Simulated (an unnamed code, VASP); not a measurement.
# SnTe in two plane-wave programs

Aim: how closely do two programs agree when they are given the same cell, functional and k mesh? The cell is taken from a series of runs on this material, whose earlier steps may have relaxed, scaled, displaced or heated it; both programs get it as it stands.

Main program and level: unnamed code; plane waves, with VASP 6.6.1 beside it; LDA.

### Step 1. The structure

Symmetry: Fm-3m, No. 225, cubic system. The conventional cell has a = 6.358 Å, b = 6.358 Å, c = 6.358 Å, α = 90.00°, β = 90.00°, γ = 90.00°. Nearest to Sn lie 6 Te at 3.18 Å. Nearest to Te lie 6 Sn at 3.18 Å. Farther neighbours and most contacts between anions are not listed.

### Step 2. VASP: zone-centre phonons, LDA

Second derivatives magnify differences that forces hide, and they need a tight electronic threshold.

Lines of VASP's logs that name or quote its potential files are left out.

Contents of INCAR:

```
SYSTEM = SnTe
PREC = Accurate
ENCUT = 500
EDIFF = 1E-08
NELM = 120
ISMEAR = 0
SIGMA = 0.01
LREAL = .FALSE.
ALGO = Normal
GGA = PW92
NBANDS = 16
LORBIT = 11
LWAVE = .FALSE.
LCHARG = .FALSE.
ISIF = 2
IBRION = 8
LASPH = .TRUE.
GGA_COMPAT = .FALSE.
KPAR = 2
```

Contents of POSCAR:

```
SnTe
1.0
    0.0000000000      3.1789949728      3.1789949728
    3.1789949728      0.0000000000      3.1789949728
    3.1789949728      3.1789949728      0.0000000000
Sn Te
1 1
Direct
    0.0000000000      0.0000000000      0.0000000000
    0.5000000000      0.5000000000      0.5000000000
```

Contents of KPOINTS:

```
Automatic mesh
0
Gamma
12 12 12
0 0 0
```

Potentials, in the order of the species: Sn_d and Te (LDA family, release 64).

Launch:

```bash
$ mpirun -np 2 vasp_std
```

Numbers of over 12 decimals in the logs are rounded to 6 here.

What it wrote:

```text
[banner, memory and clock lines left out]
running    2 mpi-ranks, on    1 nodes
 distrk:  each k-point on    1 cores,    2 groups
 distr:  one band on    1 cores,    1 groups

 POSCAR found type information on POSCAR SnTe
 POSCAR found :  2 types and       2 ions
|                                                                             |
|               ----> ADVICE to this user running VASP <----                  |
|                                                                             |
|     You enforced a specific xc type in the INCAR file but a different       |
|     [... a line on the potential file left out ...]
|     I HOPE YOU KNOW WHAT YOU ARE DOING!                                     |
|                                                                             |

 LDA part: xc-table for (Slater(with rela. corr.)+PW92), standard interpolation
 POSCAR, INCAR and KPOINTS ok, starting setup
 FFT: planning ... GRIDC
 FFT: planning ... GRID_SOFT
 FFT: planning ... GRID
 WAVECAR not read
 entering main loop
       N       E                     dE             d eps       ncg     rms          rms(c)
DAV:   1     0.123326488765E+03    0.12333E+03   -0.94524E+03  2312   0.140E+03
DAV:   2     0.176353771967E+01   -0.12156E+03   -0.11851E+03  2512   0.346E+02
DAV:   3    -0.856918134065E+01   -0.10333E+02   -0.10306E+02  2896   0.891E+01
DAV:   4    -0.885473055732E+01   -0.28555E+00   -0.28549E+00  2752   0.161E+01
DAV:   5    -0.886754986769E+01   -0.12819E-01   -0.12819E-01  3408   0.320E+00    0.422E+00
DAV:   6    -0.879993537198E+01    0.67614E-01   -0.15516E-01  3208   0.263E+00    0.271E+00
DAV:   7    -0.879571146839E+01    0.42239E-02   -0.44272E-02  2976   0.107E+00    0.828E-01
DAV:   8    -0.879494946427E+01    0.76200E-03   -0.59576E-03  2960   0.626E-01    0.140E-01
DAV:   9    -0.879494577162E+01    0.36926E-05   -0.55989E-04  3304   0.194E-01    0.400E-02
DAV:  10    -0.879493820778E+01    0.75638E-05   -0.40235E-05  3032   0.481E-02    0.281E-02
DAV:  11    -0.879493736809E+01    0.83969E-06   -0.16130E-05  3088   0.270E-02    0.150E-02
DAV:  12    -0.879493747718E+01   -0.10909E-06   -0.12054E-06  2760   0.653E-03    0.107E-02
DAV:  13    -0.879493745717E+01    0.20004E-07   -0.25257E-08  3032   0.126E-03    0.713E-03
DAV:  14    -0.879493742399E+01    0.33184E-07   -0.19487E-07  3072   0.410E-03    0.116E-03
DAV:  15    -0.879493742584E+01   -0.18481E-08   -0.12302E-08  2096   0.586E-04
   1 F= -.87949374E+01 E0= -.87949373E+01  d E =-.271840E-06
 Linear response reoptimize wavefunctions to high precision
DAV:   1    -0.879493742500E+01    0.83310E-09   -0.52607E-09  2512   0.798E-04
DAV:   2    -0.879493742504E+01   -0.32742E-10   -0.41017E-10  1568   0.123E-04
 Linear response DOF=           2
 Linear response progress:
  Degree of freedom:   1/  2
       N       E                     dE             d eps       ncg     rms          rms(c)
RMM:   1    -0.218192820417E+00   -0.21819E+00    0.29493E-01  6329   0.105E+01
RMM:   2    -0.223467646204E+00   -0.52748E-02   -0.12229E-02  9134   0.876E-01    0.757E-02
RMM:   3    -0.223354811331E+00    0.11283E-03   -0.97738E-04 10117   0.246E-01    0.395E-02
RMM:   4    -0.223107522759E+00    0.24729E-03   -0.81473E-05 10088   0.723E-02    0.845E-03
RMM:   5    -0.223093547598E+00    0.13975E-04   -0.78053E-06 10411   0.223E-02    0.390E-03
RMM:   6    -0.223097923479E+00   -0.43759E-05   -0.11575E-06 10327   0.775E-03    0.156E-03
RMM:   7    -0.223099180052E+00   -0.12566E-05   -0.21734E-07 10579   0.299E-03    0.691E-04
RMM:   8    -0.223097116729E+00    0.20633E-05    0.36897E-07 10210   0.134E-03    0.138E-04
RMM:   9    -0.223096971619E+00    0.14511E-06    0.41631E-07 10801   0.588E-04    0.209E-04
RMM:  10    -0.223096937995E+00    0.33624E-07    0.39757E-07 10919   0.284E-04    0.207E-04
RMM:  11    -0.223096952125E+00   -0.14130E-07    0.28409E-07 11001   0.153E-04    0.374E-04
RMM:  12    -0.223096624037E+00    0.32809E-06    0.14694E-07  9787   0.938E-05    0.864E-05
RMM:  13    -0.223096507844E+00    0.11619E-06    0.78647E-08 10823   0.570E-05    0.619E-06
RMM:  14    -0.223096477881E+00    0.29963E-07    0.32215E-08 10945   0.340E-05    0.148E-05
RMM:  15    -0.223096432226E+00    0.45655E-07    0.20369E-08 10477   0.259E-05    0.838E-06
RMM:  16    -0.223096437470E+00   -0.52442E-08    0.73846E-09 10134   0.186E-05    0.117E-06
 first order change of Fermi-energy   0.10373E-03
 force on displaced ion       1 direction 1 :   0.532   0.000   0.000
 Linear response progress:
  Degree of freedom:   2/  2
       N       E                     dE             d eps       ncg     rms          rms(c)
RMM:   1    -0.483615482070E-01   -0.48362E-01    0.64833E-02 11132   0.849E-01
RMM:   2    -0.489534155813E-01   -0.59187E-03   -0.19915E-03  9813   0.212E-01    0.575E-02
RMM:   3    -0.491159138705E-01   -0.16250E-03   -0.15422E-04  9894   0.580E-02    0.455E-02
RMM:   4    -0.493488447888E-01   -0.23293E-03   -0.25675E-05  9835   0.283E-02    0.534E-03
RMM:   5    -0.493605369330E-01   -0.11692E-04   -0.92167E-07 10107   0.678E-03    0.291E-03
RMM:   6    -0.493575830628E-01    0.29539E-05   -0.89195E-08  9750   0.186E-03    0.565E-04
RMM:   7    -0.493568855986E-01    0.69746E-06   -0.20937E-09 10285   0.404E-04    0.149E-04
RMM:   8    -0.493570997059E-01   -0.21411E-06    0.36062E-07  9875   0.144E-04    0.314E-05
RMM:   9    -0.493568783957E-01    0.22131E-06    0.63804E-07 10440   0.508E-05    0.200E-05
RMM:  10    -0.493569529084E-01   -0.74513E-07   -0.75663E-10 10365   0.180E-05    0.270E-06
RMM:  11    -0.493569498857E-01    0.30226E-08    0.87954E-08  9834   0.910E-06    0.111E-06
 first order change of Fermi-energy   0.10731E-03
 force on displaced ion       2 direction 1 :   0.530   0.000   0.000
 Linear response finished
```

From OUTCAR (step 2):

```text
ion  position               nearest neighbor table
   1  0.000  0.000  0.000-   2 3.18   2 3.18   2 3.18   2 3.18   2 3.18   2 3.18
   2  0.500  0.500  0.500-   1 3.18   1 3.18   1 3.18   1 3.18   1 3.18   1 3.18

  LATTYP: Found a face centered cubic cell.
 ALAT       =     6.3579899456

 Subroutine GETGRP returns: Found 48 space group operations
 (whereof 48 operations were pure point group operations)

The static configuration has the point symmetry O_h .

 Found     72 irreducible k-points:

   k-points           NKPTS =     72   k-points in BZ     NKDIM =     72   number of bands    NBANDS=     16

   dimension x,y,z NGX =    36 NGY =   36 NGZ =   36
   dimension x,y,z NGXF=    72 NGYF=   72 NGZF=   72

   ENCUT  =  500.0 eV  36.75 Ry    6.06 a.u.   8.20  8.20  8.20*2*pi/ulx,y,z

   NELECT =      20.0000    total number of electrons

 k-points in reciprocal lattice and weights: Automatic mesh
   0.00000000  0.00000000  0.00000000       0.001
   0.08333333  0.00000000  0.00000000       0.005
   0.16666667  0.00000000  0.00000000       0.005
   0.25000000  0.00000000  0.00000000       0.005
   0.33333333  0.00000000  0.00000000       0.005
   0.41666667  0.00000000  0.00000000       0.005
   0.50000000  0.00000000  0.00000000       0.002
   0.08333333  0.08333333  0.00000000       0.003
   0.16666667  0.08333333  0.00000000       0.014
[...]
-0.33333333  0.50000000  0.16666667       0.007
  -0.25000000  0.50000000  0.25000000       0.003

 average (electrostatic) potential at core
       1-100.7688       2 -88.9887

  Total       -1.0199605     -1.0199605     -1.0199605      0.0000000      0.0000000     -0.0000000
  in kB      -25.4328136    -25.4328136    -25.4328136      0.0000000      0.0000000     -0.0000000
  external PRESSURE =     -25.4328136 kB  Pullay stress =       0.0000000 kB

  energy-cutoff  :      500.00
  volume of cell :       64.25
      direct lattice vectors                 reciprocal lattice vectors
     0.000000000  3.178994973  3.178994973    -0.157282413  0.157282413  0.157282413
     3.178994973  0.000000000  3.178994973     0.157282413 -0.157282413  0.157282413
     3.178994973  3.178994973  0.000000000     0.157282413  0.157282413 -0.157282413

 POSITION                                       TOTAL-FORCE (eV/Angst)
 -----------------------------------------------------------------------------------
      0.00000      0.00000      0.00000        -0.000000      0.000000     -0.000000
      3.17899      3.17899      3.17899         0.000000     -0.000000      0.000000
 -----------------------------------------------------------------------------------
    total drift:                               -0.000000      0.000000      0.000000

 Eigenvectors and eigenvalues of the dynamical matrix
 ----------------------------------------------------

   1 f  =    0.000973 THz     0.006114 2PiTHz    0.032459 cm-1     0.004024 meV
             X         Y         Z           dx          dy          dz
      0.000000  0.000000  0.000000     0.060454   -0.677312    0.137398
      3.178995  3.178995  3.178995     0.062760   -0.703157    0.142641

   2 f  =    0.000973 THz     0.006114 2PiTHz    0.032459 cm-1     0.004024 meV
             X         Y         Z           dx          dy          dz
      0.000000  0.000000  0.000000    -0.317739    0.095243    0.609307
      3.178995  3.178995  3.178995    -0.329864    0.098877    0.632557

   3 f  =    0.000973 THz     0.006114 2PiTHz    0.032459 cm-1     0.004024 meV
             X         Y         Z           dx          dy          dz
      0.000000  0.000000  0.000000     0.613736    0.116024    0.301913
      3.178995  3.178995  3.178995     0.637155    0.120452    0.313433

   4 f/i=    1.452844 THz     9.128488 2PiTHz   48.461659 cm-1     6.008477 meV
             X         Y         Z           dx          dy          dz
      0.000000  0.000000  0.000000    -0.000000   -0.720219    0.000000
      3.178995  3.178995  3.178995     0.000000    0.693747    0.000000

   5 f/i=    1.452844 THz     9.128488 2PiTHz   48.461659 cm-1     6.008477 meV
             X         Y         Z           dx          dy          dz
      0.000000  0.000000  0.000000    -0.000000    0.000000    0.720219
      3.178995  3.178995  3.178995    -0.000000   -0.000000   -0.693747

   6 f/i=    1.452844 THz     9.128488 2PiTHz   48.461659 cm-1     6.008477 meV
             X         Y         Z           dx          dy          dz
      0.000000  0.000000  0.000000     0.720219   -0.000000    0.000000
      3.178995  3.178995  3.178995    -0.693747    0.000000    0.000000

 ELASTIC MODULI CONTR FROM IONIC RELAXATION (kBar)
 Direction    XX          YY          ZZ          XY          YZ          ZX
 --------------------------------------------------------------------------------
 XX           0.0000      0.0000      0.0000      0.0000      0.0000      0.0000
 YY           0.0000      0.0000      0.0000      0.0000      0.0000      0.0000
 ZZ           0.0000      0.0000      0.0000      0.0000      0.0000      0.0000
 XY           0.0000      0.0000      0.0000      0.0000      0.0000      0.0000
 YZ           0.0000      0.0000      0.0000      0.0000      0.0000      0.0000
 ZX           0.0000      0.0000      0.0000      0.0000      0.0000      0.0000
 --------------------------------------------------------------------------------
```

### Step 3. The unnamed code: zone-centre phonons, LDA

The unnamed code runs on its PAW soft_1 files.

The same cell, functional (in two slightly different forms), mesh and smearing now go to the unnamed code, which takes its cutoff from its data sets.

Contents of input.yaml:

```yaml
crystal:
  lattice:
    - [0.0, 3.1789949728, 3.1789949728]
    - [3.1789949728, 0.0, 3.1789949728]
    - [3.1789949728, 3.1789949728, 0.0]
  atoms:
    - { symbol: Sn, position: [0.0, 0.0, 0.0] }
    - { symbol: Te, position: [0.5, 0.5, 0.5] }
kpoints:
  mp_grid: { grid: [12, 12, 12] }
hamiltonian:
  xc: lda
  pseudopotentials: { kind: paw, paw: { folder: soft_1 }, xc_functional: pbe }
scf:
  occupations: { method: gaussian, width: 0.01 }
output:
  eigenvalues: true
phonons:
  method: dfpt
```

Launch:

```bash
$ dft run input.yaml --threads 4 --pin off --max-ram 10240MiB --backend cpu --events-out ev --progress --plain --runs-dir out
```

What it wrote:

```text
Engine: dft, aarch64-unknown-linux-gnu
Pseudopotentials: kind: paw
Pseudopotential: Sn, paw, valence charge 14, recommended cutoff 420 eV (normal), soft_1/Sn.paw
Pseudopotential: Te, paw, valence charge 16, recommended cutoff 420 eV (normal), soft_1/Te.paw
Functional definition: SPW92
  exchange = slater_x
  correlation = pw_c
Crystal: 2 atoms, lattice volume = 64.254 Å³
Basis set: ecut = 420 eV, 1243 PW (Γ), exchange–correlation on 64×64×64 points (8 copies of the dense FFT grid, shifted against one another)
Bands: 19, of which v1, the nominal top of the filled ones, is band 15 counted from 1 (14 counted from 0)
Symmetry: 48 space group operations
k-points: 163 of 1728 (irreducible under 8 space group operations, time reversal used)
Non-local potential: Sn, projectors of the file, l = 0: 2, l = 1: 2, l = 2: 2, l = 3: 1
Non-local potential: Te, projectors of the file, l = 0: 2, l = 1: 2, l = 2: 2, l = 3: 1
PAW form: soft (Blöchl's): semilocal exchange-correlation on the pseudo side does not see the compensation charge
PAW frozen core: Sn, regenerated for the run's functional, and the local potential with it (the file was generated under x = pbe(κ = 0.804, μ = 0.219515), c = pbe(β = 0.066725))
PAW frozen core: Te, regenerated for the run's functional, and the local potential with it (the file was generated under x = pbe(κ = 0.804, μ = 0.219515), c = pbe(β = 0.066725))
PAW one-centre angular grid: Sn, 590 points (default); XC on 64 Gauss nodes
PAW one-centre angular grid: Te, 590 points (default); XC on 64 Gauss nodes
Initial density: superposition of atomic densities (chi_scale 0.1, normalization cell, long waves kept (reshape's long-wave potential 0.00 eV rms))
Initial wavefunctions: pseudopotential atomic-orbital guess
Functional: x = slater, c = lda
SCF iter   1: F=—  HF=-12707.397514 eV  |F-HF|=—  |Δ(HF+E_count)|=         —  Δρ=1.06e-2  dr2=8.76e-2  ethr=3.10e-3  ⟨swp⟩=7.6  Hψ=18530  notcnv=0
preconditioner: auto → none  [insulator: Δε(μ)=0.014 eV  Ē_g=8.572 eV  σ=0.010 eV  W_gap=0.68  n_scr=14 (ndim 8)  ℏωp=14.6 eV  f_vac=0.000  D(μ)=0.32/eV (n_scr^D=0)  ε∞_Penn≈3.9]
SCF iter   2: F=—  HF=-12707.382140 eV  |F-HF|=—  |Δ(HF+E_count)|=   1.54e-2  Δρ=5.06e-3  dr2=2.15e-2  ethr=2.92e-4  ⟨swp⟩=2.0  Hψ=5134  notcnv=0
SCF iter   3: F=—  HF=-12707.379427 eV  |F-HF|=—  |Δ(HF+E_count)|=   2.71e-3  Δρ=4.07e-4  dr2=6.60e-5  ethr=7.18e-5  ⟨swp⟩=3.0  Hψ=4895  notcnv=0
SCF iter   4: F=—  HF=-12707.379466 eV  |F-HF|=—  |Δ(HF+E_count)|=   3.93e-5  Δρ=1.49e-4  dr2=5.43e-6  ethr=2.20e-7  ⟨swp⟩=2.1  Hψ=5854  notcnv=0
SCF iter   5: F=—  HF=-12707.379465 eV  |F-HF|=—  |Δ(HF+E_count)|=   7.05e-7  Δρ=2.54e-5  dr2=3.50e-7  ethr=1.81e-8  ⟨swp⟩=2.0  Hψ=5542  notcnv=0
SCF iter   6: F=—  HF=-12707.379465 eV  |F-HF|=—  |Δ(HF+E_count)|=   6.44e-8  Δρ=5.91e-6  dr2=1.71e-8  ethr=1.17e-9  ⟨swp⟩=2.0  Hψ=4710  notcnv=0
SCF iter   7: F=—  HF=-12707.379465 eV  |F-HF|=—  |Δ(HF+E_count)|=   1.42e-8  Δρ=6.29e-7  dr2=1.92e-10  ethr=5.70e-11  ⟨swp⟩=2.0  Hψ=5542  notcnv=0
SCF iter   8: F=-12707.379465 eV  HF=-12707.379465 eV  |F-HF|=7.28e-12  |Δ(HF+E_count)|=    0.00e0  Δρ=1.25e-7  dr2=6.83e-12  ethr=1.00e-12  ⟨swp⟩=7.6  Hψ=16515  notcnv=0
SCF 1 converged in 8 iterations: F = -12707.379465 eV  dr2 = 6.83e-12
  greatest PAW one-centre occupation: 0.999 electrons in one spin orbital (limit 2), on the Te atom at site 1 (counted from 0), in its partial waves of l = 2
DFPT response loops at Γ: preconditioner auto → Kerker (q_TF=auto, 2.403 Å⁻¹) (partly filled bands, converged f_vac=0.010); β = 1.00, the filter's whole step (`scf.mixing.beta` (0.50) is not read by the response loops under this deck's `scf.mixing.preconditioner`; to damp them name `kerker` or `kerker_dos`, under which they read `scf.mixing.beta`, and type it under 1.00, their step now; both keys bind the ground state too); Broyden in place of MSR1
SCF converged after 8 iterations
Free energy (F): -12707.379465 eV
Harris-Foulkes:  -12707.379465 eV  (|F-HF|=7.28e-12)
Internal energy: -12707.379464 eV  (E = F + TS)
E sigma→0 (E₀):  -12707.379464 eV
Entropy (-TS):   -0.000002 eV (-0.001 meV/atom)
Fermi energy:    8.938334 eV
--- Per-component energies (eV) ---
  E_band       = -371.097318
  E_kinetic    = 340.250254
  E_local      = -2733.930784  (includes V_loc(G=0)·N_el)
  E_nonlocal   = 221.098689
  E_hartree    = 1353.362594
  E_xc         = -246.836732
  E_vxc        = -183.327769  (∫ρ·V_xc dr)
  E_paw        = -8742.837437  (= ΣΔE_a)
  E_vpaw       = -721.913252  (= ΣTr[D̂ρ^β])
  E_aug_tail   = 0.000353  (compensation charges beyond the density's cutoff)
  E_ewald      = -2899.589933
  E_core_change = 1.103533  (= ΣΔE_core)
  E_smearing   = -0.000002  (= −TS)
  E_closure    = 0.000000  (closes the sum)
  Σ components = -12707.379465   (vs F -12707.379465, Δ=0.00e0)
--- Band table (eV; the first three rows and the last of 163) ---
  k-point 0: bands = [... 11 lower, 4.0124, 6.9204, 6.9204, 6.9204, 12.1943, 12.1943, 12.1943, 13.8400]
  k-point 1: bands = [... 11 lower, 3.7194, 6.9308, 6.9308, 7.1252, 11.8808, 11.8815, 11.8815, 13.7633]
  k-point 2: bands = [... 11 lower, 3.0436, 6.9655, 6.9655, 7.5428, 11.2187, 11.2203, 11.2203, 13.7799]
  k-point 162: bands = [... 11 lower, 1.5971, 4.3263, 4.3263, 8.1482, 9.7657, 13.5652, 13.5652, 14.8721]
--- Phonons (Γ-DFPT): 2 representative perturbations + reference, on 163 of 1728 k-points (Σ response iterations 6) ---
  k mesh reduced under 8 symmetry operations, with k and −k counted as one. Each operation leaves every solved perturbation unchanged. A smaller set is not used because it would not reduce the number of displacements times k-points to solve
  ASR residual: 3.431e-4 → 0.000e0 eV/Å²; symmetrization residual: 2.426e-5 eV/Å²
  ASR residual per site (eV/Å²): 6.96e-6 3.43e-4
  Γ frequencies (cm⁻¹): -56.63 -56.63 -56.63 0.00 0.00 0.00
  non-analytic LO–TO correction: not included (Born effective charges unavailable; polar crystals: no LO–TO splitting at Γ)
```

Elapsed: 24 s, on 4 threads of Arm Neoverse N1, shared host; peak memory 0.79 GiB.

### Step 4. Differences

Known differences besides the potentials themselves: the data sets hold 30 valence electrons in the unnamed code (on its PAW soft_1 files) and 20 in VASP; the cutoff is 420 eV in the unnamed code and 500 eV in VASP; VASP's log shows a relativistic correction to its local exchange, the unnamed code's none. Total energies have different zeros and are not compared.

Both answers:

```csv
quantity,unnamed code,VASP,difference
"optical mode 1 to 3 (imaginary, printed as negative) (cm⁻¹)",-56.6,-48.5,-8.2
```

Modes are paired by rising frequency, not by their patterns, so a pair may set unlike modes beside each other; they are those without the splitting of longitudinal modes.

### Step 5. What the set-up changes

Further runs change the set-up of one program: the unnamed code's method, potentials or start, or VASP's data sets, cutoff or form of LDA. The table gives that difference for each run.

```csv
run,"optical mode 1 to 3 (imaginary, printed as negative) (cm⁻¹)"
as above,-8.2
VASP with the data sets Sn_sv_GW and Te and a cutoff of 600 eV,-16
```

### Step 6. What came out

```yaml
r_m_s_difference_of_the_optical_zone_centre_modes_each_program_s_sorted_by_frequency_zone_centre_phonons_lda: 8.2 cm⁻¹
```

What this shows: The r.m.s. difference of the optical zone-centre modes, each program's sorted by frequency is 8.2 cm⁻¹ (zone-centre phonons, LDA). The data sets hold unlike numbers of valence electrons (30 in the unnamed code and 20 in VASP), so part of the differences may come from the potentials. Zone-centre phonons, LDA, VASP with the data sets Sn_sv_GW and Te and a cutoff of 600 eV: the difference in optical mode 1 to 3 (imaginary, printed as negative) goes from -8.2 to -16 cm⁻¹. Such differences can come from data sets, numerical settings and the points named under the comparisons, not from the functional's error against experiment.

[Lines on the potential files, build, host, timing and source positions are cut from VASP's logs without a mark.]

[Logs are printed without paths, hosts, clocks, repeated set-up lines and the standing remarks that a program may print on its own settings, such as how far it seeks lower states.]

[Hosts, paths, dates, database ids (printed as entryN), source tags and the programs' standing remarks are cut or masked in the printed files.]

[VASP runs that did not converge can be left out without a line of their own.]
